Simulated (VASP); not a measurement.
# GePd (Pnma) in VASP: single point with PBEsol

Aim: the single point of GePd with PBEsol.

All numbers are computed with VASP 6.6.1; they aren't measurements. Logs are shortened: lines on timing, memory, paths and dates and some standing lists are left out, and cuts for length are marked.

### Step 1. The cell of the first run

It takes space group Pnma (No. 62, orthorhombic). Conventional cell: a = 5.902 Å, b = 3.680 Å, c = 6.409 Å, α = 90.00°, β = 90.00°, γ = 90.00°. Within 3.3 Å of Ge (site symmetry m) lie 6 Pd at 2.53 to 2.74 Å and 2 Ge at 3.10 Å. Pd (site symmetry m) has 6 Ge at 2.53 to 2.74 Å and 4 Pd at 3.04 to 3.08 Å within 3.3 Å.

### Step 2. Single point, PBEsol (17.40 Å³/atom)

INCAR reads:

```
SYSTEM = GePd
PREC = Accurate ; ENCUT = 520
EDIFF = 1E-7 ; ISMEAR = 0
SIGMA = 0.1 ; LREAL = .FALSE.
LASPH = .TRUE. ; NELM = 60
ALGO = Normal ; ISIF = 2
LWAVE = .FALSE. ; LCHARG = .FALSE.
GGA = PS ; NBANDS = 58
```

KPOINTS reads:

```
regular mesh
0
G
  6 10 6
  0 0 0
```

POSCAR reads:

```
GePd
1.0
    5.9020200460      0.0000000000      0.0000000000
    0.0000000000      3.6799473013      0.0000000000
    0.0000000000      0.0000000000      6.4091584209
Ge Pd
4 4
Direct
    0.8085057716      0.7500000000      0.5817592843
    0.1914942284      0.2500000000      0.4182407157
    0.6914942284      0.2500000000      0.0817592843
    0.3085057716      0.7500000000      0.9182407157
    1.0011661739      0.7500000000      0.1929698258
   -0.0011661739      0.2500000000      0.8070301742
    0.4988338261      0.2500000000      0.6929698258
    0.5011661739      0.7500000000      0.3070301742
```

Potentials or basis: VASP PAW PBE potentials, release 64 (Ge_d, Pd).

The run is started by

```sh
cat potpaw_PBE.64/Ge_d/POTCAR potpaw_PBE.64/Pd/POTCAR > POTCAR
mpirun -np 1 vasp_std > vasp.out
```

OUTCAR:

```text
SYSTEM = GePd
   PREC = Accurate
   ENCUT = 520
   EDIFF = 1E-7
   ISMEAR = 0
   LREAL = .FALSE.
   LASPH = .TRUE.
   NELM = 60
   ISIF = 2
   GGA = PS

 ion  position               nearest neighbor table
   1  0.809  0.750  0.582-   8 2.53   6 2.59   6 2.59   7 2.69   7 2.69   5 2.74
   2  0.191  0.250  0.418-   7 2.53   5 2.59   5 2.59   8 2.69   8 2.69   6 2.74
   3  0.691  0.250  0.082-   6 2.53   8 2.59   8 2.59   5 2.69   5 2.69   7 2.74
   4  0.309  0.750  0.918-   5 2.53   7 2.59   7 2.59   6 2.69   6 2.69   8 2.74
   5  0.001  0.750  0.193-   4 2.53   2 2.59   2 2.59   3 2.69   3 2.69   1 2.74   8 3.04   8 3.04
                             6 3.08   6 3.08
   6  0.999  0.250  0.807-   3 2.53   1 2.59   1 2.59   4 2.69   4 2.69   2 2.74   7 3.04   7 3.04
                             5 3.08   5 3.08
   7  0.499  0.250  0.693-   2 2.53   4 2.59   4 2.59   1 2.69   1 2.69   3 2.74   6 3.04   6 3.04
                             8 3.08   8 3.08
   8  0.501  0.750  0.307-   1 2.53   3 2.59   3 2.59   2 2.69   2 2.69   4 2.74   5 3.04   5 3.04
                             7 3.08   7 3.08

  LATTYP: Found a simple orthorhombic cell.
 ALAT       =     3.6799473013
 B/A-ratio  =     1.6038327625
 C/A-ratio  =     1.7416440770

  Lattice vectors:

 A1 = (   0.0000000000,  -3.6799473013,   0.0000000000)
 A2 = (   5.9020200460,   0.0000000000,   0.0000000000)
 A3 = (   0.0000000000,   0.0000000000,   6.4091584209)

Analysis of symmetry for initial positions (statically):
=====================================================================
 Subroutine PRICEL returns:
 Original cell was already a primitive cell.

 Routine SETGRP: Setting up the symmetry group for a
 simple orthorhombic supercell.

 Subroutine GETGRP returns: Found  8 space group operations
 (whereof  2 operations were pure point group operations)
 out of a pool of  8 trial point group operations.

The static configuration has the point symmetry S_2 .
 The point group associated with its full space group is D_2h.

Analysis of symmetry for dynamics (positions and initial velocities):
=====================================================================
 Subroutine PRICEL returns:
 Original cell was already a primitive cell.

 Routine SETGRP: Setting up the symmetry group for a
 simple orthorhombic supercell.

 Subroutine GETGRP returns: Found  8 space group operations
 (whereof  2 operations were pure point group operations)
 out of a pool of  8 trial point group operations.

The dynamic configuration has the point symmetry S_2 .
 The point group associated with its full space group is D_2h.

 Subroutine INISYM returns: Found  8 space group operations
 (whereof  2 operations are pure point group operations),
 and found     1 'primitive' translations

----------------------------------------------------------------------------------------

                                     Primitive cell

  volume of cell :     139.2013

  direct lattice vectors                    reciprocal lattice vectors
     5.902020046  0.000000000  0.000000000     0.169433515  0.000000000  0.000000000
     0.000000000  3.679947301  0.000000000     0.000000000  0.271743022  0.000000000
     0.000000000  0.000000000  6.409158421     0.000000000  0.000000000  0.156026725

  length of vectors
     5.902020046  3.679947301  6.409158421     0.169433515  0.271743022  0.156026725

  position of ions in fractional coordinates (direct lattice)
     0.808505772  0.750000000  0.581759284
     0.191494228  0.250000000  0.418240716
     0.691494228  0.250000000  0.081759284
     0.308505772  0.750000000  0.918240716
     0.001166174  0.750000000  0.192969826
     0.998833826  0.250000000  0.807030174
     0.498833826  0.250000000  0.692969826
     0.501166174  0.750000000  0.307030174

  ion indices of the primitive-cell ions
   primitive index   ion index
                 1           1
                 2           2
                 3           3
                 4           4
                 5           5
                 6           6
                 7           7
                 8           8

----------------------------------------------------------------------------------------

 KPOINTS: regular mesh

Automatic generation of k-mesh.
 Grid dimensions read from file:
 generate k-points for:    6   10    6

 Generating k-lattice:

  Cartesian coordinates                     Fractional coordinates (reciprocal lattice)
     0.028238919  0.000000000  0.000000000     0.166666667  0.000000000  0.000000000
     0.000000000  0.027174302  0.000000000     0.000000000  0.100000000  0.000000000
     0.000000000  0.000000000  0.026004454     0.000000000  0.000000000  0.166666667

  Length of vectors
     0.028238919  0.027174302  0.026004454

  Shift w.r.t. Gamma in fractional coordinates (k-lattice)
     0.000000000  0.000000000  0.000000000

 Subroutine IBZKPT returns following result:
 ===========================================

 Found     96 irreducible k-points:

 Following reciprocal coordinates:
            Coordinates               Weight
  0.000000  0.000000  0.000000      1.000000
  0.166667  0.000000  0.000000      2.000000
  0.333333  0.000000  0.000000      2.000000
  0.500000  0.000000  0.000000      1.000000
  0.000000  0.100000  0.000000      2.000000
  0.166667  0.100000  0.000000      4.000000
[... 16 lines left out ...]
  0.333333  0.500000  0.000000      2.000000
  0.500000  0.500000  0.000000      1.000000
 [... further k-points ...]
   k-points           NKPTS =     96   k-points in BZ     NKDIM =     96   number of bands    NBANDS=     58
   number of dos      NEDOS =    301   number of ions     NIONS =      8
   total plane-waves  NPLWV =  64512
   dimension x,y,z NGX =    48 NGY =   28 NGZ =   48
   dimension x,y,z NGXF=    96 NGYF=   56 NGZF=   96
   ions per type =               4   4
   NGX,Y,Z   is equivalent  to a cutoff of  13.52, 12.65, 12.45 a.u.
   NGXF,Y,Z  is equivalent  to a cutoff of  27.04, 25.30, 24.90 a.u.
 SYSTEM =  GePd
   PREC   = accura    normal or accurate (medium, high low for compatibility)
   ISTART =      0    job   : 0-new  1-cont  2-samecut
   ICHARG =      2    charge: 1-file 2-atom 10-const
   ISPIN  =      1    spin polarized calculation?
   LNONCOLLINEAR =      F non collinear calculations
   LSORBIT =      F    spin-orbit coupling
   LASPH  =      T    aspherical Exc in radial PAW
   ENCUT  =  520.0 eV  38.22 Ry    6.18 a.u.  10.97  6.84 11.92*2*pi/ulx,y,z
   NELM   =     60;   NELMIN=  2; NELMDL= -5     # of ELM steps
   EDIFF  = 0.1E-06   stopping-criterion for ELM
   LREAL  =      F    real-space projection
   EDIFFG = 0.1E-05   stopping-criterion for IOM
   NSW    =      0    number of steps for IOM
   IBRION =     -1    ionic relax: 0-MD 1-quasi-New 2-CG
   NFREE  =      0    steps in history (QN), initial steepest desc. (CG)
   ISIF   =      2    stress and relaxation
   ISYM   =      2    0-nonsym 1-usesym 2-fastsym
   POTIM  = 0.5000    time-step for ionic-motion
   TEBEG  =    0.0;   TEEND  =   0.0 temperature during run
   PSTRESS=    0.0 pullay stress
   NELECT =      96.0000    total number of electrons
   NUPDOWN=      -1.0000    fix difference up-down
   EMIN   =  10.00;   EMAX   =-10.00  energy-range for DOS
   EFERMI =   0.00;   METHOD = LEGACY
   ISMEAR =     0;   SIGMA  =   0.10  broadening in eV -4-tet -1-fermi 0-gaus
   EFERMI_NEDOS =   21; number of points for ismear=-14 and -15
   IALGO  =     38    algorithm
   IMIX   =      4    mixing-type and parameters
     AMIX     =   0.40;   BMIX     =  1.00
     AMIX_MAG =   1.60;   BMIX_MAG =  1.00
  volume/ion in A,a.u.               =      17.40       117.42
  Fermi-wavevector in a.u.,A,eV,Ry     =   1.446386  2.733273 28.463821  2.092032
  Thomas-Fermi vector in A             =   2.564460
   LORBIT       =      0    0 simple, 1 ext, 2 COOP (PROOUT), +10 PAW based schemes
   GGA     = PS    functional components
   LHFCALC =     F    Hartree Fock is set to
   AEXX    =    0.0000 exact exchange contribution
   IVDW    =     0    specifies the selected vdW correction
   LEPSILON=     F    determine dielectric tensor
   LRPA    =     F    only Hartree local field effects (RPA)
 non-spin polarized calculation
 Gauss-broadening in eV      SIGMA  =   0.10
  energy-cutoff  :      520.00
  volume of cell :      139.20
 maximum number of plane-waves:      3780
 NGX is ok and might be reduce to    48
   NGX = 21   NGY = 13   NGZ = 23

 number of electron      96.0000015 magnetization

 Free energy of the ion-electron system (eV)
  ---------------------------------------------------
  ext. energy  EPLUGINS =         0.00000000
  ---------------------------------------------------
  free energy    TOTEN  =       -47.21234035 eV

  energy without entropy =      -47.20038938  energy(sigma->0) =      -47.20636486

 E-fermi :   7.7735     XC(G=0): -12.0203

 val. band max:        7.7524071356   @ k =   0.0000   0.4000   0.1667
 cond. band min:       7.7782743373   @ k =   0.0000   0.3000   0.1667
 fundamental gap:      0.0258672017
 Fermi energy:         7.7734613606

 k-point     1 :       0.0000    0.0000    0.0000
  band No.  band energies     occupation
      1     -16.9616      2.00000
      2     -16.9568      2.00000
      3     -16.9514      2.00000
      4     -16.9512      2.00000
      5     -16.9377      2.00000
      6     -16.9329      2.00000
[... 50 lines left out ...]
     57      13.4350      0.00000
     58      13.6314      0.00000

 k-point     2 :       0.1667    0.0000    0.0000
  band No.  band energies     occupation
      1     -16.9612      2.00000
      2     -16.9570      2.00000
      3     -16.9511      2.00000
      4     -16.9510      2.00000
      5     -16.9375      2.00000
      6     -16.9333      2.00000
[... 50 lines left out ...]
     57      13.0612      0.00000
     58      13.9974      0.00000

 k-point     3 :       0.3333    0.0000    0.0000
  band No.  band energies     occupation
      1     -16.9601      2.00000
      2     -16.9577      2.00000
      3     -16.9507      2.00000
      4     -16.9506      2.00000
      5     -16.9369      2.00000
      6     -16.9344      2.00000
[... 1216 lines left out ...]
      3     -16.9510      2.00000
      4     -16.9510      2.00000
      5     -16.9338      2.00000
      6     -16.9338      2.00000
[... 50 lines left out ...]
     57      14.2148      0.00000
     58      14.2446      0.00000

 k-point    24 :       0.5000    0.5000    0.0000
  band No.  band energies     occupation
      1     -16.9512      2.00000
      2     -16.9512      2.00000
      3     -16.9512      2.00000
      4     -16.9512      2.00000
      5     -16.9325      2.00000
      6     -16.9325      2.00000
[... 50 lines left out ...]
     57      14.2962      0.00000
     58      14.2962      0.00000

 [... further k-points ...]
[... 5 lines left out ...]
  --------------------------------------------------------------------------------------
  -------------------------------------------------------------------------------------
  Total       -9.2109427     -9.2116955     -9.2470149     -0.0000000      0.0000000      0.0000000
  in kB     -106.0159914   -106.0246559   -106.4311746     -0.0000000      0.0000000      0.0000000
  external PRESSURE =    -106.1572740 kB  Pullay stress =       0.0000000 kB

 VOLUME and BASIS-vectors are now :
 -----------------------------------------------------------------------------
  energy-cutoff  :      520.00
  volume of cell :      139.20
      direct lattice vectors                 reciprocal lattice vectors
     5.902020046  0.000000000  0.000000000     0.169433515  0.000000000  0.000000000
     0.000000000  3.679947301  0.000000000     0.000000000  0.271743022  0.000000000
     0.000000000  0.000000000  6.409158421     0.000000000  0.000000000  0.156026725

 POSITION                                       TOTAL-FORCE (eV/Angst)
 -----------------------------------------------------------------------------------
      4.77182      2.75996      3.72859         0.004245      0.000000      0.001035
      1.13020      0.91999      2.68057        -0.004245     -0.000000     -0.001035
      4.08121      0.91999      0.52401        -0.004245     -0.000000      0.001035
      1.82081      2.75996      5.88515         0.004245      0.000000     -0.001035
      0.00688      2.75996      1.23677        -0.004138     -0.000000      0.002019
      5.89514      0.91999      5.17238         0.004138     -0.000000     -0.002019
      2.94413      0.91999      4.44135         0.004138      0.000000      0.002019
      2.95789      2.75996      1.96781        -0.004138     -0.000000     -0.002019
 -----------------------------------------------------------------------------------
    total drift:                                0.000000      0.000000      0.000000

  FREE ENERGIE OF THE ION-ELECTRON SYSTEM (eV)
  ---------------------------------------------------
  free  energy   TOTEN  =       -47.2123403460 eV

  energy  without entropy=      -47.2003893803  energy(sigma->0) =      -47.20636486
```

It took 11 min on 1 thread of Intel Xeon Platinum 8488C (Sapphire Rapids), shared host; peak memory 0.65 GiB.

Results:

- Free energy: -47.2123 eV
- Pressure: -10.6 GPa
- Largest force: 0.005 eV/Å
- Band gap on the k mesh: zero (bands 48 and 49 overlap by 1.68 eV)

Forces in eV/Å, atoms in the order of the input:
```
Ge   0.004  0.000  0.001
Ge  -0.004  0.000 -0.001
Ge  -0.004  0.000  0.001
Ge   0.004  0.000 -0.001
Pd  -0.004  0.000  0.002
Pd   0.004  0.000 -0.002
Pd   0.004  0.000  0.002
Pd  -0.004  0.000 -0.002
```

Levels at points of the mesh, in eV from the Fermi level:
```
           k point  band 45  band 46  band 47  band 48  band 49  band 50  band 51  band 52
(0.00, 0.00, 0.00)    -1.97    -1.39    -1.11    -0.31     0.22     0.99     3.42     3.58
(0.50, 0.00, 0.00)    -2.33    -2.33     0.36     0.36     1.82     1.82     2.35     2.35
(0.00, 0.50, 0.00)    -1.98    -1.98    -1.16    -1.16    -0.60    -0.60     1.74     1.74
(0.50, 0.50, 0.00)    -1.65    -1.65    -1.65    -1.65     0.31     0.31     0.31     0.31
(0.00, 0.00, 0.50)    -1.53    -1.53    -0.29    -0.29     1.42     1.42     1.88     1.88
(0.50, 0.00, 0.50)    -1.24    -1.24     0.57     0.57     1.93     1.93     2.44     2.44
(0.00, 0.50, 0.50)    -1.98    -1.98    -1.91    -1.91     0.45     0.45     0.49     0.49
(0.50, 0.50, 0.50)    -2.09    -2.09    -2.09    -2.09     2.22     2.22     2.22     2.22
```

Caveat: the cell stands under tension; the PAW data sets were made with another functional, which shifts forces and pressure a little.

The gap in the log of VASP goes by the Fermi energy; the results here count the filled bands.